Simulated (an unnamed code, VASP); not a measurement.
**SiP2 in two plane-wave programs**

One calculation is typed for both programs; each brings its own data sets. How far apart do they land? The cell is taken from a series of runs on this material, whose earlier steps may have relaxed, scaled, displaced or heated it; both programs get it as it stands.

Program: the unnamed code. Level of theory: plane waves, with VASP 6.6.1 beside it; PBEsol. Results are calculated unless marked as measured.

## 1. Set-up

It takes space group Pa-3 (No. 205, cubic). The conventional cell has a = 5.691 Å, b = 5.691 Å, c = 5.691 Å, α = 90.00°, β = 90.00°, γ = 90.00°. Si has 6 P at 2.39 Å nearest. P has 1 P at 2.16 Å and 3 Si at 2.39 Å nearest. Farther neighbours are not listed.

Coordinates:

```cif
data_structure
_symmetry_space_group_name_H-M 'P 1'
_symmetry_Int_Tables_number 1
_cell_length_a 5.6910
_cell_length_b 5.6910
_cell_length_c 5.6910
_cell_angle_alpha 90.000
_cell_angle_beta 90.000
_cell_angle_gamma 90.000
_cell_volume 184.32
loop_
_atom_site_label
_atom_site_type_symbol
_atom_site_fract_x
_atom_site_fract_y
_atom_site_fract_z
_atom_site_occupancy
Si1 Si 0.00000 0.00000 0.00000 1
Si2 Si 0.50000 0.00000 0.50000 1
Si3 Si 0.50000 0.50000 0.00000 1
Si4 Si 0.00000 0.50000 0.50000 1
P5 P 0.39064 0.39064 0.39064 1
P6 P 0.10936 0.60936 0.89064 1
P7 P 0.89064 0.10936 0.60936 1
P8 P 0.60936 0.89064 0.10936 1
P9 P 0.60936 0.60936 0.60936 1
P10 P 0.89064 0.39064 0.10936 1
P11 P 0.10936 0.89064 0.39064 1
P12 P 0.39064 0.10936 0.89064 1
```

## 2. VASP: relaxation of cell and atoms, PBEsol

The relaxed volume is the usual yardstick between codes: in a stiff, nearly cubic crystal its relative difference is about their pressure difference at one cell divided by the bulk modulus.

Lines of VASP's logs that name or quote its potential files are left out.

INCAR

```
SYSTEM = SiP2
PREC = Accurate
ENCUT = 500
EDIFF = 1E-07
NELM = 120
ISMEAR = -1
SIGMA = 0.05
LREAL = .FALSE.
ALGO = Normal
GGA = PS
NBANDS = 40
LORBIT = 11
LWAVE = .FALSE.
LCHARG = .FALSE.
ISIF = 3
IBRION = 2
NSW = 80
EDIFFG = -0.005
LASPH = .TRUE.
GGA_COMPAT = .FALSE.
NELMIN = 4
KPAR = 2
```

POSCAR

```
SiP2
1.0
    5.6910000000      0.0000000000      0.0000000000
    0.0000000000      5.6910000000      0.0000000000
    0.0000000000      0.0000000000      5.6910000000
Si P
4 8
Direct
    0.0000000000      0.0000000000      0.0000000000
    0.5000000000      0.0000000000      0.5000000000
    0.5000000000      0.5000000000      0.0000000000
    0.0000000000      0.5000000000      0.5000000000
    0.3906399578      0.3906399578      0.3906399578
    0.1093600422      0.6093600422      0.8906399578
    0.8906399578      0.1093600422      0.6093600422
    0.6093600422      0.8906399578      0.1093600422
    0.6093600422      0.6093600422      0.6093600422
    0.8906399578      0.3906399578      0.1093600422
    0.1093600422      0.8906399578      0.3906399578
    0.3906399578      0.1093600422      0.8906399578
```

KPOINTS

```
Automatic mesh
0
Gamma
6 6 6
0 0 0
```

Potentials, in the order of the species: Si and P (PBE family, release 64).

Command:

```bash
mpirun -np 2 vasp_std
```

Numbers of over 12 decimals in the logs are rounded to 6 here.

What it wrote:

```text
[banner, memory and clock lines left out]
running    2 mpi-ranks, on    1 nodes
 distrk:  each k-point on    1 cores,    2 groups
 distr:  one band on    1 cores,    1 groups

 POSCAR found type information on POSCAR SiP
 POSCAR found :  2 types and      12 ions
|                                                                             |
|               ----> ADVICE to this user running VASP <----                  |
|                                                                             |
|     You enforced a specific xc type in the INCAR file but a different       |
|     [... a line on the potential file left out ...]
|     I HOPE YOU KNOW WHAT YOU ARE DOING!                                     |
|                                                                             |

 LDA part: xc-table for (Slater+PW92), standard interpolation
 POSCAR, INCAR and KPOINTS ok, starting setup
 FFT: planning ... GRIDC
 FFT: planning ... GRID_SOFT
 FFT: planning ... GRID
 WAVECAR not read
 entering main loop
       N       E                     dE             d eps       ncg     rms          rms(c)
DAV:   1     0.164715303331E+03    0.16472E+03   -0.23203E+04  1920   0.118E+03
DAV:   2    -0.578149004212E+02   -0.22253E+03   -0.21170E+03  2336   0.187E+02
DAV:   3    -0.720785923385E+02   -0.14264E+02   -0.13975E+02  2480   0.440E+01
DAV:   4    -0.723235492615E+02   -0.24496E+00   -0.24415E+00  2448   0.669E+00
DAV:   5    -0.723272342379E+02   -0.36850E-02   -0.36829E-02  2440   0.790E-01    0.152E+01
DAV:   6    -0.718167237652E+02    0.51051E+00   -0.31167E-01  2352   0.192E+00    0.901E+00
DAV:   7    -0.716022091435E+02    0.21451E+00   -0.37965E-01  2336   0.218E+00    0.783E-01
DAV:   8    -0.715983258979E+02    0.38832E-02   -0.35770E-02  2304   0.758E-01    0.488E-01
DAV:   9    -0.715984410396E+02   -0.11514E-03   -0.23204E-03  2456   0.197E-01    0.145E-01
DAV:  10    -0.715984260985E+02    0.14941E-04   -0.81814E-05  2368   0.350E-02    0.495E-02
DAV:  11    -0.715984260084E+02    0.90118E-07   -0.21835E-05  2432   0.212E-02    0.160E-02
DAV:  12    -0.715984260525E+02   -0.44060E-07   -0.28007E-06  2328   0.730E-03    0.477E-03
DAV:  13    -0.715984260519E+02    0.57616E-09   -0.29699E-07  1880   0.195E-03
   1 F= -.71598426E+02 E0= -.71589240E+02  d E =-.715984E+02
[...]
2 F= -.71598563E+02 E0= -.71589366E+02  d E =-.137306E-03
[...]
3 F= -.71598724E+02 E0= -.71589531E+02  d E =-.297582E-03
[...]
4 F= -.71598724E+02 E0= -.71589531E+02  d E =-.297555E-03
 curvature:  -0.29 expect dE=-0.134E-04 dE for cont linesearch -0.691E-08
 trial: gam= 0.04831 g(F)=  0.180E-04 g(S)=  0.276E-04 ort =-0.496E-05 (trialstep = 0.917E+00)
 search vector abs. value=  0.476E-04
 bond charge predicted
       N       E                     dE             d eps       ncg     rms          rms(c)
DAV:   1    -0.715987519579E+02   -0.28302E-04   -0.10783E-03  1984   0.120E-01    0.293E-02
DAV:   2    -0.715987485310E+02    0.34269E-05   -0.83224E-05  2448   0.375E-02    0.136E-02
DAV:   3    -0.715987450710E+02    0.34599E-05   -0.55436E-06  2344   0.904E-03    0.554E-03
DAV:   4    -0.715987448018E+02    0.26919E-06   -0.16278E-06  2376   0.460E-03    0.321E-03
DAV:   5    -0.715987450995E+02   -0.29770E-06   -0.87208E-08  1416   0.122E-03    0.138E-03
DAV:   6    -0.715987452869E+02   -0.18734E-06   -0.22709E-08  1280   0.628E-04    0.474E-04
DAV:   7    -0.715987453414E+02   -0.54513E-07   -0.31765E-09  1208   0.288E-04
   5 F= -.71598745E+02 E0= -.71589552E+02  d E =-.217342E-04
 trial-energy change:   -0.000022  1 .order   -0.000021   -0.000042    0.000000
 step:   0.9152(harm=  0.9150)  dis= 0.00022  next Energy=   -71.598745 (dE=-0.217E-04)
 reached required accuracy - stopping structural energy minimisation
```

Hardware: 2 MPI ranks of Intel Xeon 6975P-C (Granite Rapids), shared host.

OUTCAR, selected parts (step 2):

```text
ion  position               nearest neighbor table
   1  0.000  0.000  0.000-   6 2.39   7 2.39   8 2.39  10 2.39  11 2.39  12 2.39
   2  0.500  0.000  0.500-   5 2.39   7 2.39   8 2.39   9 2.39  11 2.39  12 2.39
   3  0.500  0.500  0.000-   5 2.39   6 2.39   8 2.39   9 2.39  10 2.39  12 2.39
   4  0.000  0.500  0.500-   5 2.39   6 2.39   7 2.39   9 2.39  10 2.39  11 2.39
   5  0.391  0.391  0.391-   9 2.16   3 2.39   4 2.39   2 2.39
   6  0.109  0.609  0.891-  10 2.16   3 2.39   4 2.39   1 2.39
   7  0.891  0.109  0.609-  11 2.16   2 2.39   4 2.39   1 2.39
   8  0.609  0.891  0.109-  12 2.16   2 2.39   3 2.39   1 2.39
   9  0.609  0.609  0.609-   5 2.16   3 2.39   4 2.39   2 2.39
  10  0.891  0.391  0.109-   6 2.16   3 2.39   4 2.39   1 2.39
  11  0.109  0.891  0.391-   7 2.16   2 2.39   4 2.39   1 2.39
  12  0.391  0.109  0.891-   8 2.16   2 2.39   3 2.39   1 2.39

  LATTYP: Found a simple cubic cell.
 ALAT       =     5.6910000000

 Subroutine GETGRP returns: Found 24 space group operations
 (whereof  6 operations were pure point group operations)

The static configuration has the point symmetry S_6 .
 The point group associated with its full space group is T_h .

 Found     24 irreducible k-points:

   k-points           NKPTS =     24   k-points in BZ     NKDIM =     24   number of bands    NBANDS=     40

   dimension x,y,z NGX =    42 NGY =   42 NGZ =   42
   dimension x,y,z NGXF=    84 NGYF=   84 NGZF=   84

   ENCUT  =  500.0 eV  36.75 Ry    6.06 a.u.  10.38 10.38 10.38*2*pi/ulx,y,z

   NELECT =      56.0000    total number of electrons

 k-points in reciprocal lattice and weights: Automatic mesh
   0.00000000  0.00000000  0.00000000       0.005
   0.16666667  0.00000000  0.00000000       0.028
   0.33333333  0.00000000  0.00000000       0.028
   0.50000000  0.00000000  0.00000000       0.014
   0.16666667  0.16666667  0.00000000       0.056
   0.33333333  0.16666667  0.00000000       0.056
  -0.16666667  0.33333333  0.00000000       0.056
   0.50000000  0.16666667  0.00000000       0.028
  -0.16666667  0.50000000  0.00000000       0.028
[...]
0.50000000  0.50000000  0.33333333       0.028
   0.50000000  0.50000000  0.50000000       0.005

 average (electrostatic) potential at core
       1 -81.0843       2 -81.0843       3 -81.0843       4 -81.0843       5 -79.9379
       6 -79.9379       7 -79.9379       8 -79.9379       9 -79.9379      10 -79.9379
      11 -79.9379      12 -79.9379

 E-fermi :   8.7918

 k-point     1 :       0.0000    0.0000    0.0000
  band No.  band energies     occupation
    ...
     22       5.3985      2.00000
     23       5.3985      2.00000
     24       7.7401      2.00000
     25       7.7401      2.00000
     26       7.7401      2.00000
     27       9.0231      0.01942
     28       9.0231      0.01942
     29      10.3229      0.00000
     30      10.7344      0.00000
     31      11.7386      0.00000
    ...

 k-point     2 :       0.1667    0.0000    0.0000
  band No.  band energies     occupation
    ...
     23       5.8664      2.00000
     24       7.4671      2.00000
     25       7.9389      2.00000
     26       8.0036      2.00000
     27       8.1652      1.99999
     28       9.0521      0.01093
     29      10.5107      0.00000
     30      10.7431      0.00000
     31      11.8195      0.00000
     32      11.8245      0.00000
    ...

 k-point     3 :       0.3333    0.0000    0.0000
  band No.  band energies     occupation
    ...
     23       6.0181      2.00000
     24       7.1486      2.00000
     25       7.1667      2.00000
     26       7.8374      2.00000
     27       8.8138      0.78365
     28       9.0859      0.00557
     29      10.2019      0.00000
     30      10.6103      0.00000
     31      11.0665      0.00000
     32      11.7942      0.00000
    ...

  Total       -0.0007756     -0.0007756     -0.0007756      0.0000000     -0.0000000      0.0000000
  in kB       -0.0067360     -0.0067360     -0.0067360      0.0000000     -0.0000000      0.0000000
  external PRESSURE =      -0.0067360 kB  Pullay stress =       0.0000000 kB

  energy-cutoff  :      500.00
  volume of cell :      184.49
      direct lattice vectors                 reciprocal lattice vectors
     5.692732498 -0.000000000 -0.000000000     0.175662566  0.000000000 -0.000000000
    -0.000000000  5.692732498 -0.000000000     0.000000000  0.175662566 -0.000000000
     0.000000000  0.000000000  5.692732498     0.000000000  0.000000000  0.175662566

 POSITION                                       TOTAL-FORCE (eV/Angst)
 -----------------------------------------------------------------------------------
     -0.00000      5.69273     -0.00000        -0.000000      0.000000      0.000000
      2.84637      5.69273      2.84637        -0.000000      0.000000      0.000000
      2.84637      2.84637     -0.00000        -0.000000      0.000000      0.000000
     -0.00000      2.84637      2.84637        -0.000000      0.000000      0.000000
      2.22294      2.22294      2.22294         0.000078      0.000078      0.000078
      0.62343      3.46980      5.06930        -0.000078     -0.000078      0.000078
      5.06930      0.62343      3.46980         0.000078     -0.000078     -0.000078
      3.46980      5.06930      0.62343        -0.000078      0.000078     -0.000078
      3.46980      3.46980      3.46980        -0.000078     -0.000078     -0.000078
      5.06930      2.22294      0.62343         0.000078      0.000078     -0.000078
      0.62343      5.06930      2.22294        -0.000078      0.000078      0.000078
      2.22294      0.62343      5.06930         0.000078     -0.000078      0.000078
 -----------------------------------------------------------------------------------
    total drift:                               -0.000000     -0.000000     -0.000000

  FREE ENERGIE OF THE ION-ELECTRON SYSTEM (eV)
  ---------------------------------------------------
  free  energy   TOTEN  =       -71.5987453414 eV

  energy  without entropy=      -71.5803579143  energy(sigma->0) =      -71.58955163

 reached required accuracy - stopping structural energy minimisation

 total charge
# of ion       s       p       d       tot
------------------------------------------
    1        0.713   0.810   0.000   1.523
    2        0.713   0.810   0.000   1.523
    3        0.713   0.810   0.000   1.523
    4        0.713   0.810   0.000   1.523
    5        1.044   1.468   0.000   2.512
    6        1.044   1.468   0.000   2.512
    7        1.044   1.468   0.000   2.512
    8        1.044   1.468   0.000   2.512
    9        1.044   1.468   0.000   2.512
   10        1.044   1.468   0.000   2.512
   11        1.044   1.468   0.000   2.512
   12        1.044   1.468   0.000   2.512
--------------------------------------------------
tot         11.202  14.985   0.000  26.187

[... 3 further parts left out ...]
```

CONTCAR:

```
SiP2
   1.00000000000000
     5.6927324977666443   -0.0000000000000000   -0.0000000000000000
    -0.0000000000000000    5.6927324977666443   -0.0000000000000000
     0.0000000000000000    0.0000000000000000    5.6927324977666443
  Si              P
     4     8
Direct
     0.0000000000000000    1.0000000000000000    0.0000000000000000
     0.5000000000000000    1.0000000000000000    0.5000000000000000
     0.5000000000000000    0.5000000000000000    0.0000000000000000
     0.0000000000000000    0.5000000000000000    0.5000000000000000
     0.3904868564783128    0.3904868564783128    0.3904868564783128
     0.1095131435216873    0.6095131435216874    0.8904868564783126
     0.8904868564783126    0.1095131435216873    0.6095131435216874
     0.6095131435216874    0.8904868564783126    0.1095131435216873
     0.6095131435216874    0.6095131435216874    0.6095131435216874
     0.8904868564783126    0.3904868564783128    0.1095131435216873
     0.1095131435216873    0.8904868564783126    0.3904868564783128
     0.3904868564783128    0.1095131435216873    0.8904868564783126
```

The run keeps the 24 symmetry operations of its start, so it cannot find a distortion of lower symmetry.

(Part 1 of 2 ends here.)

[Lines on the potential files, build, host, timing and source positions are cut from VASP's logs without a mark.]

[Logs are printed without paths, hosts, clocks, repeated set-up lines and the standing remarks that a program may print on its own settings, such as how far it seeks lower states.]

[Hosts, paths, dates, database ids (printed as entryN), source tags and the programs' standing remarks are cut or masked in the printed files.]

[VASP runs that did not converge can be left out without a line of their own.]
